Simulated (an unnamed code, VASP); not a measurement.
# Cross-check of PtSe2 (Sudovikovite) between VASP and the unnamed code

One calculation is typed for both programs; each brings its own data sets. How far apart do they land? The cell is taken from a series of runs on this material, whose earlier steps may have relaxed, scaled, displaced or heated it; both programs get it as it stands.

Program: the unnamed code. Level of theory: plane waves, with VASP 6.6.1 beside it; PBE with D3(BJ). Results are calculated unless marked as measured.

## (1) Set-up

Symmetry: P-3m1, No. 164, trigonal system. Conventional cell: a = 3.766 Å, b = 3.766 Å, c = 4.867 Å, α = 90.00°, β = 90.00°, γ = 120.00°. Nearest to Se lie 3 Pt at 2.53 Å. Nearest to Pt lie 6 Se at 2.53 Å. Farther neighbours and most contacts between anions are not listed.

Structure file:

```cif
data_structure
_symmetry_space_group_name_H-M 'P-3m1'
_symmetry_Int_Tables_number 164
_cell_length_a 3.7659
_cell_length_b 3.7659
_cell_length_c 4.8665
_cell_angle_alpha 90.000
_cell_angle_beta 90.000
_cell_angle_gamma 120.000
_cell_volume 59.77
loop_
_atom_site_label
_atom_site_type_symbol
_atom_site_symmetry_multiplicity
_atom_site_Wyckoff_symbol
_atom_site_fract_x
_atom_site_fract_y
_atom_site_fract_z
_atom_site_occupancy
Se1 Se 2 d 0.33333 0.66667 0.26420 1
Pt1 Pt 1 a 0.00000 0.00000 0.00000 1
```

## (2) the unnamed code: zone-centre phonons, PBE with D3(BJ)

The unnamed code runs on its PAW soft_1 files.

Second derivatives magnify differences that forces hide, and they need a tight electronic threshold.

input.yaml

```yaml
crystal:
  lattice:
    - [3.7659173249, 0.0, 0.0]
    - [-1.8829586625, 3.2613800719, 0.0]
    - [0.0, 0.0, 4.8665340553]
  atoms:
    - { symbol: Se, position: [0.3333333334, 0.6666666666, 0.2641966097] }
    - { symbol: Se, position: [0.6666666666, 0.3333333334, 0.7358033903] }
    - { symbol: Pt, position: [0.0, 0.0, 0.0] }
kpoints:
  mp_grid: { grid: [15, 15, 10] }
hamiltonian:
  xc: pbe
  dispersion: d3bj
  pseudopotentials: { kind: paw, paw: { folder: soft_1 } }
scf:
  occupations: { method: methfessel_paxton, width: 0.2 }
output:
  eigenvalues: true
phonons:
  method: dfpt
```

The run is started by

```console
> dft run input.yaml --threads 4 --pin off --max-ram 10240MiB --backend cpu --events-out ev --progress --plain --runs-dir out
```

Numbers of over 12 decimals in the logs are rounded to 6 here.

The program printed:

```text
Engine: dft, x86_64-unknown-linux-gnu
Pseudopotentials: kind: paw
Pseudopotential: Se, paw, valence charge 16, recommended cutoff 420 eV (normal), soft_1/Se.paw
Pseudopotential: Pt, paw, valence charge 18, recommended cutoff 420 eV (normal), soft_1/Pt.paw
Functional definition: PBE
  parameter kappa = 0.804
  parameter beta = 0.066725
  exchange = pbe_x(kappa = kappa, mu = beta*pi^2/3)
  correlation = pbe_c(beta = beta)
Crystal: 3 atoms, lattice volume = 59.771 Å³
Basis set: ecut = 420 eV, 1169 PW (Γ), exchange–correlation on 54×54×72 points (8 copies of the dense FFT grid, shifted against one another)
Bands: 30, of which v1, the nominal top of the filled ones, is band 25 counted from 1 (24 counted from 0)
Symmetry: 12 space group operations
k-points: 608 of 2250 (irreducible under 2 space group operations, time reversal used)
Non-local potential: Se, projectors of the file, l = 0: 2, l = 1: 2, l = 2: 3, l = 3: 1
Non-local potential: Pt, projectors of the file, l = 0: 3, l = 1: 2, l = 2: 2, l = 3: 1
PAW form: soft (Blöchl's): semilocal exchange-correlation on the pseudo side does not see the compensation charge
PAW one-centre angular grid: Se, 590 points (default); XC on 64 Gauss nodes
PAW one-centre angular grid: Pt, 590 points (default); XC on 64 Gauss nodes
Initial density: superposition of atomic densities (chi_scale 0.1, normalization cell, long waves kept (reshape's long-wave potential 0.01 eV rms))
Initial wavefunctions: pseudopotential atomic-orbital guess
Functional: x = pbe(κ = 0.804, μ = 0.219515), c = pbe(β = 0.066725)
SCF iter   1: F=—  HF=-23465.589294 eV  |F-HF|=—  |Δ(HF+E_count)|=         —  Δρ=4.86e-2  dr2=6.93e-1  ethr=3.10e-3  ⟨swp⟩=5.0  Hψ=66082  notcnv=0
preconditioner: auto → Kerker (q_TF=auto, 2.648 Å⁻¹)  [metal: Δε(μ)=0.017 eV  Ē_g=10.029 eV  σ=0.200 eV  W_gap=0.07  n_scr=22 (ndim 8)  ℏωp=22.5 eV  f_vac=0.008  D(μ)=0.64/eV (n_scr^D=2)]
SCF iter   2: F=—  HF=-23465.486576 eV  |F-HF|=—  |Δ(HF+E_count)|=   1.03e-1  S|Δr|=    0.00e0  Δρ=2.49e-2  dr2=2.21e-1  ethr=1.39e-3  ⟨swp⟩=2.0  Hψ=25680  notcnv=0  defer=194
SCF iter   3: F=—  HF=-23465.450729 eV  |F-HF|=—  |Δ(HF+E_count)|=   3.58e-2  S|Δr|=    0.00e0  Δρ=8.42e-3  dr2=3.75e-2  ethr=4.42e-4  ⟨swp⟩=2.0  Hψ=20329  notcnv=0  defer=194
SCF iter   4: F=—  HF=-23465.445147 eV  |F-HF|=—  |Δ(HF+E_count)|=   5.58e-3  S|Δr|=    0.00e0  Δρ=1.60e-3  dr2=3.91e-3  ethr=7.50e-5  ⟨swp⟩=3.0  Hψ=35391  notcnv=0  defer=194
SCF iter   5: F=—  HF=-23465.445010 eV  |F-HF|=—  |Δ(HF+E_count)|=   1.38e-4  S|Δr|=    0.00e0  Δρ=8.38e-4  dr2=9.11e-4  ethr=7.82e-6  ⟨swp⟩=2.0  Hψ=30808  notcnv=0  defer=194
SCF iter   6: F=—  HF=-23465.444806 eV  |F-HF|=—  |Δ(HF+E_count)|=   2.04e-4  S|Δr|=    0.00e0  Δρ=3.09e-4  dr2=1.04e-4  ethr=1.82e-6  ⟨swp⟩=2.0  Hψ=30830  notcnv=0  defer=194
SCF iter   7: F=—  HF=-23465.444831 eV  |F-HF|=—  |Δ(HF+E_count)|=   2.53e-5  S|Δr|=    0.00e0  Δρ=7.80e-5  dr2=5.18e-6  ethr=2.07e-7  ⟨swp⟩=2.0  Hψ=24759  notcnv=0  defer=194
SCF iter   8: F=—  HF=-23465.444840 eV  |F-HF|=—  |Δ(HF+E_count)|=   8.63e-6  S|Δr|=    0.00e0  Δρ=3.50e-5  dr2=1.18e-6  ethr=1.04e-8  ⟨swp⟩=2.0  Hψ=30836  notcnv=0  defer=194
SCF iter   9: F=—  HF=-23465.444841 eV  |F-HF|=—  |Δ(HF+E_count)|=   1.74e-6  S|Δr|=    0.00e0  Δρ=1.34e-5  dr2=1.31e-7  ethr=2.35e-9  ⟨swp⟩=2.0  Hψ=24760  notcnv=0  defer=194
SCF iter  10: F=—  HF=-23465.444841 eV  |F-HF|=—  |Δ(HF+E_count)|=   5.83e-8  S|Δr|=    0.00e0  Δρ=5.29e-6  dr2=1.50e-8  ethr=2.61e-10  ⟨swp⟩=2.0  Hψ=23752  notcnv=0  defer=194
SCF iter  11: F=—  HF=-23465.444841 eV  |F-HF|=—  |Δ(HF+E_count)|=   1.20e-8  S|Δr|=    0.00e0  Δρ=1.39e-6  dr2=7.71e-10  ethr=3.00e-11  ⟨swp⟩=2.0  Hψ=24974  notcnv=0  defer=194
SCF iter  12: F=—  HF=-23465.444841 eV  |F-HF|=—  |Δ(HF+E_count)|=  9.24e-10  S|Δr|=    0.00e0  Δρ=6.18e-7  dr2=1.33e-10  ethr=1.54e-12  ⟨swp⟩=2.0  Hψ=25486  notcnv=0  defer=194
SCF iter  13: F=-23465.444841 eV  HF=-23465.444841 eV  |F-HF|=0.00e0  |Δ(HF+E_count)|=  1.16e-10  S|Δr|=    0.00e0  Δρ=1.36e-7  dr2=9.76e-12  ethr=1.00e-12  ⟨swp⟩=6.1  Hψ=93927  notcnv=0
SCF 1 converged in 13 iterations: F = -23465.444841 eV  dr2 = 9.76e-12
  greatest PAW one-centre occupation: 1.000 electrons in one spin orbital (limit 2), on the Pt atom at site 2 (counted from 0), in its partial waves of l = 0
DFPT response loops at Γ: preconditioner auto → Kerker (q_TF=auto, 2.648 Å⁻¹) (partly filled bands, converged f_vac=0.023); β = 1.00, the filter's whole step (`scf.mixing.beta` (0.50) is not read by the response loops under this deck's `scf.mixing.preconditioner`; to damp them name `kerker` or `kerker_dos`, under which they read `scf.mixing.beta`, and type it under 1.00, their step now; both keys bind the ground state too); Broyden in place of MSR1
SCF converged after 13 iterations
Stability not checked: this state was not tested for a lower state beside it, because cold or Methfessel-Paxton smearing, or corrected tetrahedra, fill the levels in a way that the test cannot read (fill_not_monotonic; see scf.lower_state_search)
Free energy (F): -23465.444841 eV
Harris-Foulkes:  -23465.444841 eV  (|F-HF|=0.00e0)
Internal energy: -23465.445762 eV  (E = F + TS)
E sigma→0 (E₀):  -23465.445072 eV
Entropy (-TS):   0.000921 eV (0.307 meV/atom)
Fermi energy:    13.197482 eV
--- Per-component energies (eV) ---
  E_band       = -959.139463
  E_kinetic    = 817.800317
  E_local      = -6927.492891  (includes V_loc(G=0)·N_el)
  E_nonlocal   = -503.972577
  E_hartree    = 3401.381925
  E_xc         = -403.015835
  E_vxc        = -452.897610  (∫ρ·V_xc dr)
  E_paw        = -13744.663058  (= ΣΔE_a)
  E_vpaw       = -695.340973  (= ΣTr[D̂ρ^β])
  E_aug_tail   = 0.000384  (compensation charges beyond the density's cutoff)
  E_ewald      = -6104.023153
  E_disp       = -1.460874  (pairwise vdW)
  E_smearing   = 0.000921  (= −TS)
  E_closure    = -0.000000  (closes the sum)
  Σ components = -23465.444841   (vs F -23465.444841, Δ=0.00e0)
--- Band table (eV; the first three rows and the last of 608) ---
  k-point 0: bands = [... 21 lower, 10.7119, 12.2027, 12.2027, 13.9402, 14.3142, 14.3142, 16.6156, 17.3034, ... 1 higher]
  k-point 1: bands = [... 21 lower, 10.7063, 12.1213, 12.1213, 13.6341, 14.4345, 14.4345, 16.7142, 17.6026, ... 1 higher]
  k-point 2: bands = [... 21 lower, 10.6823, 11.9328, 11.9328, 12.9505, 14.7332, 14.7332, 17.0134, 18.2490, ... 1 higher]
  k-point 607: bands = [... 21 lower, 9.9449, 10.1656, 10.6525, 12.0081, 13.9431, 14.3322, 17.7299, 20.2442, ... 1 higher]
--- Phonons (Γ-DFPT): 4 representative perturbations + reference, on 608 of 2250 k-points (Σ response iterations 12) ---
  k mesh reduced under 2 symmetry operations, with k and −k counted as one. Each operation leaves every solved perturbation unchanged. A smaller set is not used because it would not reduce the number of displacements times k-points to solve
  ASR residual: 3.916e-5 → 0.000e0 eV/Å²; symmetrization residual: 7.773e-6 eV/Å²
  pairwise dispersion correction: d3bj (s6 = 1.0, s8 = 0.7875, a1 = 0.4289, a2_bohr = 4.4407), with the weights of each atom's references fixed at the reference crystal's, and the forces and stress that the weights' published response gives there kept as a pressure on the atom's counted neighbours (hamiltonian.dispersion)
  ASR residual per site (eV/Å²): 3.92e-5 3.92e-5 4.14e-6
  Γ frequencies (cm⁻¹): 0.00 0.00 0.00 160.86 160.86 202.02 211.64 211.64 216.64
  non-analytic LO–TO correction: not included (Born effective charges unavailable; polar crystals: no LO–TO splitting at Γ)
```

Elapsed: 5.4 min, on 4 threads of Intel Xeon at 2.50GHz (Skylake/Cascade Lake), shared host; peak memory 3.2 GiB.

[end of part 1 of 2]

[Lines on the potential files, build, host, timing and source positions are cut from VASP's logs without a mark.]

[Logs are printed without paths, hosts, clocks, repeated set-up lines and the standing remarks that a program may print on its own settings, such as how far it seeks lower states.]

[Hosts, paths, dates, database ids (printed as entryN), source tags and the programs' standing remarks are cut or masked in the printed files.]

[VASP runs that did not converge can be left out without a line of their own.]
